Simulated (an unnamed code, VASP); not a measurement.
**BAs in two plane-wave programs**

Wanted: the spread between two codes on one cell, functional and k mesh. The cell is taken from a series of VASP runs on this material, whose earlier steps may have relaxed, scaled or displaced it; both programs get it as it stands.

Main program and level: unnamed code; plane waves, with VASP 6.6.1 beside it; zone-centre phonons at PBE.

**1. Set-up**

The structure is cubic, space group F-43m (No. 216). The conventional cell has a = 4.817 Å, b = 4.817 Å, c = 4.817 Å, α = 90.00°, β = 90.00°, γ = 90.00°. As has 4 B at 2.09 Å nearest. Nearest to B lie 4 As at 2.09 Å. Farther neighbours are not listed.

**2. The unnamed code: zone-centre phonons, PBE**

The unnamed code runs on its default PAW (the set named soft_2) files.

Second derivatives magnify differences that forces hide, and they need a tight electronic threshold.

The input, input.yaml:

```yaml
crystal:
  lattice:
    - [0.0, 2.4085058405, 2.4085058405]
    - [2.4085058405, 0.0, 2.4085058405]
    - [2.4085058405, 2.4085058405, 0.0]
  atoms:
    - { symbol: As, position: [0.75, 0.75, 0.75] }
    - { symbol: B, position: [0.0, 0.0, 0.0] }
hamiltonian:
  xc: pbe
  pseudopotentials: { kind: paw }
kpoints:
  mp_grid: { grid: [8, 8, 8] }
scf:
  occupations: { method: fixed }
phonons:
  method: dfpt
  qpoints: [[0, 0, 0]]
  dielectric: true
  rigid_motions: translations
```

Run with:

```console
$ dft run input.yaml --threads 4 --pin off --max-ram 9216MiB --backend cpu --events-out ev --progress --plain --runs-dir out
```

Numbers of over 12 decimals in the logs are rounded to 6 here.

The program printed:

```text
Engine: dft, aarch64-unknown-linux-gnu
Pseudopotentials: kind: paw
Pseudopotential: As, paw, valence charge 15, recommended cutoff 420 eV (normal), As.paw
Pseudopotential: B, paw, valence charge 3, recommended cutoff 420 eV (normal), B.paw
Functional definition: PBE
  parameter kappa = 0.804
  parameter beta = 0.066725
  exchange = pbe_x(kappa = kappa, mu = beta*pi^2/3)
  correlation = pbe_c(beta = beta)
Crystal: 2 atoms, lattice volume = 27.943 Å³
Basis set: ecut = 420 eV, 537 PW (Γ), exchange–correlation on 48×48×48 points (8 copies of the dense FFT grid, shifted against one another)
Bands: 13, of which v1, the nominal top of the filled ones, is band 9 counted from 1 (8 counted from 0)
Symmetry: 24 space group operations
k-points: 95 of 512 (irreducible under 4 space group operations, time reversal used)
Non-local potential: As, projectors of the file, l = 0: 2, l = 1: 2, l = 2: 3, l = 3: 1
Non-local potential: B, projectors of the file, l = 0: 2, l = 1: 2, l = 2: 1
PAW form: soft (Blöchl's): semilocal exchange-correlation on the pseudo side does not see the compensation charge
PAW one-centre angular grid: As, 590 points (default); XC on 64 Gauss nodes
PAW one-centre angular grid: B, 110 points (default); XC on 64 Gauss nodes
Initial density: superposition of atomic densities (neutral atoms: chi_scale 0, normalization atom), corrected by the library's trained network
Initial wavefunctions: pseudopotential atomic-orbital guess
Functional: x = pbe(κ = 0.804, μ = 0.219515), c = pbe(β = 0.066725)
SCF iter   1: F=—  HF=-5012.102526 eV  |F-HF|=—  |Δ(HF+E_count)|=         —  Δρ=7.09e-4  dr2=6.03e-5  ethr=1.77e-3  ⟨swp⟩=4.5  Hψ=6214  notcnv=0  defer=137
preconditioner: auto → none  [insulator: Δε(μ)=1.222 eV  Ē_g=12.218 eV  n_scr=8 (ndim 8)  ℏωp=19.9 eV  f_vac=0.001  ε∞_Penn≈3.6]
SCF iter   2: F=—  HF=-5012.102510 eV  |F-HF|=—  |Δ(HF+E_count)|=   1.58e-5  Δρ=4.06e-4  dr2=2.55e-5  ethr=3.35e-7  ⟨swp⟩=2.4  Hψ=3037  notcnv=0  defer=181
SCF iter   3: F=—  HF=-5012.102532 eV  |F-HF|=—  |Δ(HF+E_count)|=   2.26e-5  Δρ=2.28e-4  dr2=3.62e-6  ethr=1.42e-7  ⟨swp⟩=2.4  Hψ=1966  notcnv=0  defer=35
SCF iter   4: F=—  HF=-5012.102556 eV  |F-HF|=—  |Δ(HF+E_count)|=   2.38e-5  Δρ=4.84e-5  dr2=9.20e-7  ethr=2.01e-8  ⟨swp⟩=2.0  Hψ=2090  notcnv=0  defer=1
SCF iter   5: F=—  HF=-5012.102556 eV  |F-HF|=—  |Δ(HF+E_count)|=   4.31e-7  Δρ=1.28e-5  dr2=6.67e-8  ethr=5.11e-9  ⟨swp⟩=2.0  Hψ=2075  notcnv=0
SCF iter   6: F=—  HF=-5012.102556 eV  |F-HF|=—  |Δ(HF+E_count)|=   1.30e-8  Δρ=5.01e-6  dr2=8.09e-9  ethr=3.71e-10  ⟨swp⟩=2.0  Hψ=1435  notcnv=0
SCF iter   7: F=-5012.102556 eV  HF=-5012.102556 eV  |F-HF|=6.00e-11  |Δ(HF+E_count)|=   3.07e-9  Δρ=3.45e-7  dr2=4.44e-11  ethr=1.00e-12  ⟨swp⟩=5.5  Hψ=7567  notcnv=0
SCF 1 converged in 7 iterations: F = -5012.102556 eV  dr2 = 4.44e-11
  greatest PAW one-centre occupation: 0.999 electrons in one spin orbital (limit 2), on the As atom at site 0 (counted from 0), in its partial waves of l = 2
DFPT response loops at Γ: preconditioner auto → none (the input reference at scf.mixing.eps_inf says where Resta's filter doesn't serve); β = 0.50; Broyden in place of MSR1
── the response to a field inside a basis, on 8×8×8 k-points: an SCF that follows is theirs, and a resumed run solves both again ──
Bands: 10, of which v1, the nominal top of the filled ones, is band 9 counted from 1 (8 counted from 0)
k-points: 60 of 512 (irreducible under 6 space group operations, time reversal used)
Initial density: handed on by an earlier stage of this run
Initial wavefunctions: pseudopotential atomic-orbital guess (no wavefunctions were taken with the density)
Eigensolver: Dense (60 Hₖ)
SCF iter   1: F=—  HF=-5012.104174 eV  |F-HF|=—  |Δ(HF+E_count)|=         —  Δρ=1.25e-4  dr2=2.28e-6  ethr=1.00e-1
preconditioner: auto → none  [insulator: Δε(μ)=1.529 eV  Ē_g=9.545 eV  n_scr=8 (ndim 8)  ℏωp=19.9 eV  f_vac=0.001  ε∞_Penn≈5.3]
SCF iter   2: F=—  HF=-5012.104174 eV  |F-HF|=—  |Δ(HF+E_count)|=   6.03e-7  Δρ=6.72e-5  dr2=5.06e-7  ethr=1.26e-8
SCF iter   3: F=-5012.104175 eV  HF=-5012.104175 eV  |F-HF|=4.38e-8  |Δ(HF+E_count)|=   5.84e-7  Δρ=1.88e-5  dr2=4.19e-8  ethr=2.81e-9
SCF 1 converged in 3 iterations: F = -5012.104175 eV  dr2 = 4.19e-8
DFPT response loops at Γ: mixed as the last ones told, above
WARN: field response: ε∞ stands inside a basis, on 8×8×8 points; the force constants stand on the 8×8×8 k-mesh, whose period is 11.29 times the interband length at k = (0.0000, 0.0000, 0.0000), direct gap 3.250 eV, under 14: take them and everything formed from them as unconverged, and compare with a denser kpoints.mp_grid
SCF converged after 7 iterations
Free energy (F): -5012.102556 eV
Harris-Foulkes:  -5012.102556 eV  (|F-HF|=6.00e-11)
Internal energy: -5012.102556 eV  (E = F + TS)
E sigma→0 (E₀):  -5012.102556 eV
Fermi energy:    10.731414 eV
--- Per-component energies (eV) ---
  E_band       = -216.236471
  E_kinetic    = 151.006811
  E_local      = -1715.840438  (includes V_loc(G=0)·N_el)
  E_nonlocal   = -657.840842
  E_hartree    = 948.322573
  E_xc         = -111.032155
  E_vxc        = -117.136030  (∫ρ·V_xc dr)
  E_paw        = -1915.278369  (= ΣΔE_a)
  E_vpaw       = 226.928589  (= ΣTr[D̂ρ^β])
  E_aug_tail   = 0.000007  (compensation charges beyond the density's cutoff)
  E_ewald      = -1711.440143
  E_smearing   = -0.000000  (= −TS)
  E_closure    = 0.000000  (closes the sum)
  Σ components = -5012.102556   (vs F -5012.102556, Δ=0.00e0)
--- Band table (eV; the first three rows and the last of 95) ---
  k-point 0: bands = [... 5 lower, -4.4465, 10.7314, 10.7314, 10.7314, 13.9811, 13.9811, 13.9811, 15.0896]
  k-point 1: bands = [... 5 lower, -4.1963, 8.7901, 10.3061, 10.3061, 14.0251, 14.5434, 14.5434, 16.4461]
  k-point 2: bands = [... 5 lower, -3.4691, 5.8746, 9.6127, 9.6127, 13.6645, 15.3354, 15.3354, 18.4566]
  k-point 94: bands = [... 5 lower, -0.2469, 2.7925, 5.4015, 5.6903, 15.9908, 16.5364, 17.4925, 17.6226]
--- Phonons (Γ-DFPT): 2 representative perturbations + reference, on 95 of 512 k-points (Σ response iterations 6) ---
  k mesh reduced under 4 symmetry operations, with k and −k counted as one. Each operation leaves every solved perturbation unchanged. A smaller set is not considered because the run solves the response to a homogeneous field
  ASR residual: 5.173e-5 → 0.000e0 eV/Å²; symmetrization residual: 4.261e-7 eV/Å²
  ASR residual per site (eV/Å²): 3.30e-5 5.17e-5
  Γ frequencies (cm⁻¹): 0.00 0.00 0.00 674.41 674.41 674.41
  ε∞ (high-frequency dielectric tensor):
        9.881273    -0.000000    -0.000000
       -0.000000     9.881273     0.000000
       -0.000000     0.000000     9.881273
  ε⁰ (static dielectric tensor: ions relaxed, cell fixed):
        9.956458    -0.000000    -0.000000
       -0.000000     9.956458     0.000000
       -0.000000     0.000000     9.956458
  ε⁰ − ε∞ (ionic part):
        0.075185     0.000000    -0.000000
        0.000000     0.075185     0.000000
       -0.000000     0.000000     0.075185
  softest optical mode at Γ: 674.41 cm⁻¹; the repairs (sum rule, projections) moved no ω² at Γ by more than (1.17 cm⁻¹)²
  Born effective charges Z* (e; rows j = field, columns β = displacement):
    site 0:
         0.42831   -0.00000   -0.00000
         0.00000    0.42831    0.00000
        -0.00000    0.00000    0.42831
    site 1:
        -0.42831    0.00000    0.00000
        -0.00000   -0.42831   -0.00000
         0.00000   -0.00000   -0.42831
  Z* charge neutrality: 2.109e-4 e pre-enforcement
  solved inside a basis spanned on kpoints, on 8×8×8 k-points, its susceptibility summed on 12×12×12: ε∞ is read to err by 3.2e-2, Z* by 1.6e-2 e (field_mesh: kpoints solves on kpoints); Z* is corrected for what the basis lacks
  optical modes at Γ without the LO–TO term, one row a degenerate level:
      ω (cm⁻¹)  modes    IR ((D/Å)²/amu)
        674.41      3             1.3440
  optical modes at Γ + LO–TO along q̂ = [1.0000, 0.0000, 0.0000]:
      ω (cm⁻¹)  modes    IR ((D/Å)²/amu)
        674.41      2             0.8960
        676.97      1             0.4480
  optical modes at Γ + LO–TO along q̂ = [0.0000, 1.0000, 0.0000]:
      ω (cm⁻¹)  modes    IR ((D/Å)²/amu)
        674.41      2             0.8960
        676.97      1             0.4480
  optical modes at Γ + LO–TO along q̂ = [0.0000, 0.0000, 1.0000]:
      ω (cm⁻¹)  modes    IR ((D/Å)²/amu)
        674.41      2             0.8960
        676.97      1             0.4480
--- Phonons (arbitrary-q DFPT): 1 explicit q-point ---
  q = [0, 0, 0] (of the zone-centre solve; hermiticity 5.39e-8, symmetrization 2.30e-13): -0.00 0.00 0.00 674.41 674.41 674.41
  sum rule: each row above includes the acoustic sum rule's correction from the zone centre's row sums; it moved no ω² by more than (1.14 cm⁻¹)²
```

Wall time 9.4 s (4 threads of Arm Neoverse V2, shared host); peak memory 0.43 GiB.

(Continued in part 2 of 2.)

[Lines on the potential files, build, host, timing and source positions are cut from VASP's logs without a mark.]

[Logs are printed without paths, hosts, clocks, repeated set-up lines and the standing remarks that a program may print on its own settings, such as how far it seeks lower states.]

[Hosts, paths, dates, database ids (printed as entryN), source tags and the programs' standing remarks are cut or masked in the printed files.]
